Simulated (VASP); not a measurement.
# BaGaGeH (P1) in VASP: notebook

BaGaGeH is run at these levels: PBEsol; tasks: single point.

Program: VASP 6.6.1. These are calculated values, not measurements. Logs are shortened: lines on timing, memory, paths and dates and some standing lists are left out, and cuts for length are marked.

### 1 The cell of the first run

The typed cell holds 4 atoms: a = 4.414 Å, b = 4.376 Å, c = 5.129 Å, α = 89.92°, β = 88.37°, γ = 121.47°.

### 2 Single point, PBEsol

The input, INCAR:

```
PREC = Accurate
ENCUT = 500
EDIFF = 1E-6
ISMEAR = -1
SIGMA = 0.1
LREAL = F
LASPH = T
NELM = 120
ALGO = Normal
ISIF = 2
LWAVE = F
LCHARG = F
GGA = PS
NBANDS = 27
GGA_COMPAT = F
```

The input, KPOINTS:

```
regular mesh
0
Gamma
  4 4 3
```

The input, POSCAR:

```
BaGaGeH
1.0
    4.4135700000     -0.0452900000      0.0619600000
   -2.2460100000      3.7553600000      0.0036100000
    0.0741900000      0.0478200000      5.1279500000
Ba Ga Ge H
1 1 1 1
Direct
    0.0074777887      0.9985190862      0.9936532680
    0.7202200000      0.3714900000      0.5119800000
    0.3396000000      0.6708100000      0.4706000000
    0.6239100000      0.3235000000      0.8863500000
```

Potentials or basis: VASP PAW PBE potentials, release 64 (Ba_sv, Ga_d, Ge_d, H).

Started as:

```sh
$ cat potpaw_PBE.64/Ba_sv/POTCAR potpaw_PBE.64/Ga_d/POTCAR potpaw_PBE.64/Ge_d/POTCAR potpaw_PBE.64/H/POTCAR > POTCAR
$ mpirun -np 1 vasp_std > vasp.out
```

OUTCAR:

```text
PREC = Accurate
   ENCUT = 500
   EDIFF = 1E-6
   ISMEAR = -1
   LREAL = F
   LASPH = T
   NELM = 120
   ISIF = 2
   GGA = PS

 ion  position               nearest neighbor table
   1  0.007  0.999  0.994-   4 2.37   4 2.59   4 2.79   2 3.44   3 3.45   2 3.52   3 3.54   3 3.55
                             2 3.56   2 3.58   3 3.64   2 3.65   3 3.66   3 3.74
   2  0.720  0.371  0.512-   3 2.34   3 2.63   3 2.63   1 3.44   1 3.52   1 3.56   1 3.58   1 3.65

   3  0.340  0.671  0.471-   2 2.34   2 2.63   2 2.63   1 3.45   1 3.54   1 3.55   1 3.64   1 3.66
                             1 3.74
   4  0.624  0.324  0.886-   1 2.37   1 2.59   1 2.79

  LATTYP: Found a triclinic cell.
 ALAT       =     4.2973521130
 B/A-ratio  =     1.0182463484
 C/A-ratio  =     1.1934580784
 COS(alpha) =     0.0014019119
 COS(beta)  =     0.0306021076
 COS(gamma) =     0.4820479605

  Lattice vectors:

 A1 = (   2.1675600000,   3.7100700000,   0.0655700000)
 A2 = (  -2.2460100000,   3.7553600000,   0.0036100000)
 A3 = (   0.0741900000,   0.0478200000,   5.1279500000)

Analysis of symmetry for initial positions (statically):
=====================================================================
 Subroutine PRICEL returns:
 Original cell was already a primitive cell.

 Routine SETGRP: Setting up the symmetry group for a
 triclinic supercell.

 Subroutine GETGRP returns: Found  1 space group operations
 (whereof  1 operations were pure point group operations)
 out of a pool of  2 trial point group operations.

The static configuration has the point symmetry C_1 .

Analysis of symmetry for dynamics (positions and initial velocities):
=====================================================================
 Subroutine PRICEL returns:
 Original cell was already a primitive cell.

 Routine SETGRP: Setting up the symmetry group for a
 triclinic supercell.

 Subroutine GETGRP returns: Found  1 space group operations
 (whereof  1 operations were pure point group operations)
 out of a pool of  2 trial point group operations.

The dynamic configuration has the point symmetry C_1 .

 Subroutine INISYM returns: Found  1 space group operations
 (whereof  1 operations are pure point group operations),
 and found     1 'primitive' translations

----------------------------------------------------------------------------------------

                                     Primitive cell

  volume of cell :      84.4471

  direct lattice vectors                    reciprocal lattice vectors
     4.413570000 -0.045290000  0.061960000     0.228037689  0.136389436 -0.004571078
    -2.246010000  3.755360000  0.003610000     0.002785267  0.267954312 -0.002539068
     0.074190000  0.047820000  5.127950000    -0.002757295 -0.001836602  0.195066721

  length of vectors
     4.414237235  4.375763097  5.128709595     0.265752066  0.267980816  0.195094852

  position of ions in fractional coordinates (direct lattice)
     0.007477789  0.998519086  0.993653268
     0.720220000  0.371490000  0.511980000
     0.339600000  0.670810000  0.470600000
     0.623910000  0.323500000  0.886350000

  ion indices of the primitive-cell ions
   primitive index   ion index
                 1           1
                 2           2
                 3           3
                 4           4

----------------------------------------------------------------------------------------

 KPOINTS: regular mesh

Automatic generation of k-mesh.
 Grid dimensions read from file:
 generate k-points for:    4    4    3

 Generating k-lattice:

  Cartesian coordinates                     Fractional coordinates (reciprocal lattice)
     0.057009422  0.034097359 -0.001142769     0.250000000  0.000000000 -0.000000000
     0.000696317  0.066988578 -0.000634767     0.000000000  0.250000000 -0.000000000
    -0.000919098 -0.000612201  0.065022240     0.000000000 -0.000000000  0.333333333

  Length of vectors
     0.066438016  0.066995204  0.065031617

  Shift w.r.t. Gamma in fractional coordinates (k-lattice)
     0.000000000  0.000000000  0.000000000

 Subroutine IBZKPT returns following result:
 ===========================================

 Found     26 irreducible k-points:

 Following reciprocal coordinates:
            Coordinates               Weight
  0.000000  0.000000  0.000000      1.000000
  0.250000 -0.000000  0.000000      2.000000
  0.500000 -0.000000  0.000000      1.000000
  0.000000  0.250000  0.000000      2.000000
  0.250000  0.250000  0.000000      2.000000
  0.500000  0.250000  0.000000      2.000000
[... 16 lines left out ...]
  0.000000 -0.250000  0.333333      2.000000
  0.250000 -0.250000  0.333333      2.000000
 [... further k-points ...]
   k-points           NKPTS =     26   k-points in BZ     NKDIM =     26   number of bands    NBANDS=     27
   number of dos      NEDOS =    301   number of ions     NIONS =      4
   total plane-waves  NPLWV =  40960
   dimension x,y,z NGX =    32 NGY =   32 NGZ =   40
   dimension x,y,z NGXF=    64 NGYF=   64 NGZF=   80
   ions per type =               1   1   1   1
   NGX,Y,Z   is equivalent  to a cutoff of  12.05, 12.16, 12.97 a.u.
   NGXF,Y,Z  is equivalent  to a cutoff of  24.10, 24.32, 25.93 a.u.
 SYSTEM =  unknown system
   PREC   = accura    normal or accurate (medium, high low for compatibility)
   ISTART =      0    job   : 0-new  1-cont  2-samecut
   ICHARG =      2    charge: 1-file 2-atom 10-const
   ISPIN  =      1    spin polarized calculation?
   LNONCOLLINEAR =      F non collinear calculations
   LSORBIT =      F    spin-orbit coupling
   LASPH  =      T    aspherical Exc in radial PAW
   ENCUT  =  500.0 eV  36.75 Ry    6.06 a.u.   8.05  7.98  9.35*2*pi/ulx,y,z
   NELM   =    120;   NELMIN=  2; NELMDL= -5     # of ELM steps
   EDIFF  = 0.1E-05   stopping-criterion for ELM
   LREAL  =      F    real-space projection
   EDIFFG = 0.1E-04   stopping-criterion for IOM
   NSW    =      0    number of steps for IOM
   IBRION =     -1    ionic relax: 0-MD 1-quasi-New 2-CG
   NFREE  =      0    steps in history (QN), initial steepest desc. (CG)
   ISIF   =      2    stress and relaxation
   ISYM   =      2    0-nonsym 1-usesym 2-fastsym
   POTIM  = 0.5000    time-step for ionic-motion
   TEBEG  =    0.0;   TEEND  =   0.0 temperature during run
   PSTRESS=    0.0 pullay stress
   NELECT =      38.0000    total number of electrons
   NUPDOWN=      -1.0000    fix difference up-down
   EMIN   =  10.00;   EMAX   =-10.00  energy-range for DOS
   EFERMI =   0.00;   METHOD = LEGACY
   ISMEAR =    -1;   SIGMA  =   0.10  broadening in eV -4-tet -1-fermi 0-gaus
   EFERMI_NEDOS =   21; number of points for ismear=-14 and -15
   IALGO  =     38    algorithm
   IMIX   =      4    mixing-type and parameters
     AMIX     =   0.40;   BMIX     =  1.00
     AMIX_MAG =   1.60;   BMIX_MAG =  1.00
  volume/ion in A,a.u.               =      21.11       142.47
  Fermi-wavevector in a.u.,A,eV,Ry     =   1.254511  2.370682 21.412814  1.573797
  Thomas-Fermi vector in A             =   2.388312
   LORBIT       =      0    0 simple, 1 ext, 2 COOP (PROOUT), +10 PAW based schemes
   GGA     = PS    functional components
   LHFCALC =     F    Hartree Fock is set to
   AEXX    =    0.0000 exact exchange contribution
   IVDW    =     0    specifies the selected vdW correction
   LEPSILON=     F    determine dielectric tensor
   LRPA    =     F    only Hartree local field effects (RPA)
 non-spin polarized calculation
  energy-cutoff  :      500.00
  volume of cell :       84.45
 maximum number of plane-waves:      2159
   NGX = 17   NGY = 15   NGZ = 19

 number of electron      38.0000003 magnetization

 Free energy of the ion-electron system (eV)
  ---------------------------------------------------
  ext. energy  EPLUGINS =         0.00000000
  ---------------------------------------------------
  free energy    TOTEN  =       -15.44550335 eV

  energy without entropy =      -15.43276144  energy(sigma->0) =      -15.43913240

 E-fermi :   3.5833     XC(G=0):  -9.9050

 val. band max:        3.3570346679   @ k =   0.0000   0.0000   0.0000
 cond. band min:       3.5883906953   @ k =  -0.0000  -0.0000   0.3333
 fundamental gap:      0.2313560274
 Fermi energy:         3.5832987310

 k-point     1 :       0.0000    0.0000    0.0000
  band No.  band energies     occupation
      1     -23.8019      2.00000
      2     -20.2750      2.00000
      3     -20.2638      2.00000
      4     -20.2061      2.00000
      5     -20.1999      2.00000
      6     -20.1938      2.00000
[... 19 lines left out ...]
     26       7.9634      0.00000
     27       8.1941      0.00000

 k-point     2 :       0.2500   -0.0000    0.0000
  band No.  band energies     occupation
      1     -23.7776      2.00000
      2     -20.2760      2.00000
      3     -20.2631      2.00000
      4     -20.2063      2.00000
      5     -20.2002      2.00000
      6     -20.1929      2.00000
[... 19 lines left out ...]
     26       9.2986      0.00000
     27       9.7964      0.00000

 k-point     3 :       0.5000   -0.0000    0.0000
  band No.  band energies     occupation
      1     -23.7530      2.00000
      2     -20.2770      2.00000
      3     -20.2625      2.00000
      4     -20.2067      2.00000
      5     -20.2005      2.00000
      6     -20.1919      2.00000
[... 19 lines left out ...]
     26      11.7345      0.00000
     27      11.9351      0.00000

 k-point     4 :       0.0000    0.2500    0.0000
  band No.  band energies     occupation
      1     -23.7769      2.00000
      2     -20.2751      2.00000
      3     -20.2633      2.00000
      4     -20.2061      2.00000
      5     -20.2005      2.00000
      6     -20.1927      2.00000
[... 19 lines left out ...]
     26       9.1944      0.00000
     27       9.9466      0.00000
[... 516 lines left out ...]
      4     -20.2063      2.00000
      5     -20.2004      2.00000
      6     -20.1916      2.00000
[... 19 lines left out ...]
     26       9.7663      0.00000
     27      10.5676      0.00000

 k-point    23 :       0.0000   -0.2500    0.3333
  band No.  band energies     occupation
      1     -23.7741      2.00000
      2     -20.2751      2.00000
      3     -20.2634      2.00000
      4     -20.2062      2.00000
      5     -20.2002      2.00000
      6     -20.1926      2.00000
[... 19 lines left out ...]
     26       9.4293      0.00000
     27      10.8582      0.00000

 k-point    24 :       0.2500   -0.2500    0.3333
  band No.  band energies     occupation
      1     -23.7784      2.00000
      2     -20.2747      2.00000
      3     -20.2643      2.00000
      4     -20.2061      2.00000
      5     -20.2002      2.00000
      6     -20.1927      2.00000
[... 19 lines left out ...]
     26       9.5732      0.00000
     27      10.4262      0.00000

 [... further k-points ...]
[... 5 lines left out ...]
  --------------------------------------------------------------------------------------
  -------------------------------------------------------------------------------------
  Total        0.6137145      0.2044155     -1.5257883      1.4631325     -0.2022529     -0.5487250
  in kB       11.6437301      3.8782832    -28.9480978     27.7593564     -3.8372540    -10.4107140
  external PRESSURE =      -4.4753615 kB  Pullay stress =       0.0000000 kB

 VOLUME and BASIS-vectors are now :
 -----------------------------------------------------------------------------
  energy-cutoff  :      500.00
  volume of cell :       84.45
      direct lattice vectors                 reciprocal lattice vectors
     4.413570000 -0.045290000  0.061960000     0.228037689  0.136389436 -0.004571078
    -2.246010000  3.755360000  0.003610000     0.002785267  0.267954312 -0.002539068
     0.074190000  0.047820000  5.127950000    -0.002757295 -0.001836602  0.195066721

 POSITION                                       TOTAL-FORCE (eV/Angst)
 -----------------------------------------------------------------------------------
     -2.13596      3.79698      5.09947        -0.424766      0.044362     -0.046994
      2.38235      1.38694      2.67137        -1.375769     -1.099357      0.691759
      0.02712      2.52626      2.43668         1.148719      0.801605     -0.165191
      2.09284      1.22899      4.58498         0.651816      0.253391     -0.479575
 -----------------------------------------------------------------------------------
    total drift:                               -0.001708     -0.001286      0.000196

  FREE ENERGIE OF THE ION-ELECTRON SYSTEM (eV)
  ---------------------------------------------------
  free  energy   TOTEN  =       -15.4455033467 eV

  energy  without entropy=      -15.4327614445  energy(sigma->0) =      -15.43913240
```

Run time: 68 s. Hardware: 1 thread of Intel Xeon 8481C, shared host; peak memory 0.23 GiB.

Results:

```
Free energy            : -15.4455 eV
Pressure               : -0.4 GPa
Largest force          : 1.892 eV/Å
Band gap on the k mesh : zero (bands 19 and 20 overlap by 0.23 eV)
```

Forces in eV/Å, atoms in the order of the input:
```
Ba  -0.425  0.044 -0.047
Ga  -1.376 -1.099  0.692
Ge   1.149  0.802 -0.165
H    0.652  0.253 -0.480
```

Stress tensor (GPa, compression positive):
```
 1.16  2.78 -1.04
 2.78  0.39 -0.38
-1.04 -0.38 -2.89
```

Caveat: the k points lie up to 0.42 Å⁻¹ apart; the PAW data sets were made with another functional, which shifts forces and pressure a little; spin-orbit coupling is left out, which moves the levels of the heavy elements.

### 3 Single point, PBEsol

This run uses another cell than the first one, of 21.22 Å³/atom.

The input, INCAR:

```
PREC     = Accurate       # precision mode
ENCUT    = 500            # plane-wave cutoff, eV
EDIFF    = 1E-6           # SCF threshold, eV
ISMEAR   = -1             # smearing method
SIGMA    = 0.1            # smearing width, eV
LREAL    = False          # projectors in reciprocal space
LASPH    = True           # aspherical terms in the spheres
NELM     = 120            # most SCF steps
ALGO     = Normal         # electronic algorithm
ISIF     = 2              # what is computed and relaxed
LWAVE    = False          # write WAVECAR
LCHARG   = True           # write CHGCAR
GGA      = PS             # functional
LELF     = True           # ELF
LVHAR    = True         
NBANDS   = 27             # bands
GGA_COMPAT= False
```

KPOINTS is that of step 2.

The input, POSCAR:

```
BaGaGeH
1.0
    4.4209137240     -0.0453653579      0.0620630950
   -2.2497471284      3.7616085307      0.0036160067
    0.0743134445      0.0478995675      5.1364823785
Ba Ga Ge H
1 1 1 1
Direct
    0.0047500000      0.9931600000      0.9936900000
    0.7202200000      0.3714900000      0.5119800000
    0.3396000000      0.6708100000      0.4706000000
    0.6239100000      0.3235000000      0.8863500000
```

Potentials or basis: VASP PAW PBE potentials, release 64 (Ba_sv, Ga_d, Ge_d, H).

Started as:

```sh
$ cat potpaw_PBE.64/Ba_sv/POTCAR potpaw_PBE.64/Ga_d/POTCAR potpaw_PBE.64/Ge_d/POTCAR potpaw_PBE.64/H/POTCAR > POTCAR
$ mpirun -np 1 vasp_std > vasp.out
```

It took 50 s on 1 thread of Intel Xeon 8481C, shared host; peak memory 0.24 GiB.

It converged, with:

* Free energy: -15.4425 eV
* Pressure: -0.7 GPa
* Largest force: 1.883 eV/Å
* Band gap on the k mesh: zero (bands 19 and 20 overlap by 0.24 eV)

Forces in eV/Å, atoms in the order of the input:
```
Ba  -0.398  0.126 -0.051
Ga  -1.351 -1.112  0.695
Ge   1.127  0.773 -0.166
H    0.622  0.213 -0.479
```

Stress tensor (GPa, compression positive):
```
 0.77  2.67 -0.99
 2.67  0.24 -0.34
-0.99 -0.34 -2.99
```

Levels at points of the mesh, in eV from the Fermi level:
| k point | band 15 | band 16 | band 17 | band 18 | band 19 | band 20 | band 21 | band 22 | band 23 | band 24 |
| --- | --- | --- | --- | --- | --- | --- | --- | --- | --- | --- |
| (0.00, 0.00, 0.00) | -10.03 | -3.87 | -1.25 | -0.91 | -0.38 | -0.23 | 2.85 | 3.36 | 3.97 | 4.03 |
| (0.50, 0.00, 0.00) | -7.93 | -6.94 | -2.85 | -1.47 | -0.63 | 0.60 | 1.85 | 3.18 | 3.29 | 5.31 |
| (0.00, 0.50, 0.00) | -8.17 | -6.35 | -2.92 | -1.78 | -0.80 | 0.23 | 1.88 | 3.04 | 3.55 | 5.53 |
| (0.50, 0.50, 0.00) | -8.23 | -6.53 | -2.97 | -1.48 | -0.85 | 0.61 | 1.98 | 3.15 | 3.65 | 5.43 |

Caveat: the k points lie up to 0.42 Å⁻¹ apart; the PAW data sets were made with another functional, which shifts forces and pressure a little; spin-orbit coupling is left out, which moves the levels of the heavy elements.

The gap in the log of VASP goes by the Fermi energy; the results here count the filled bands.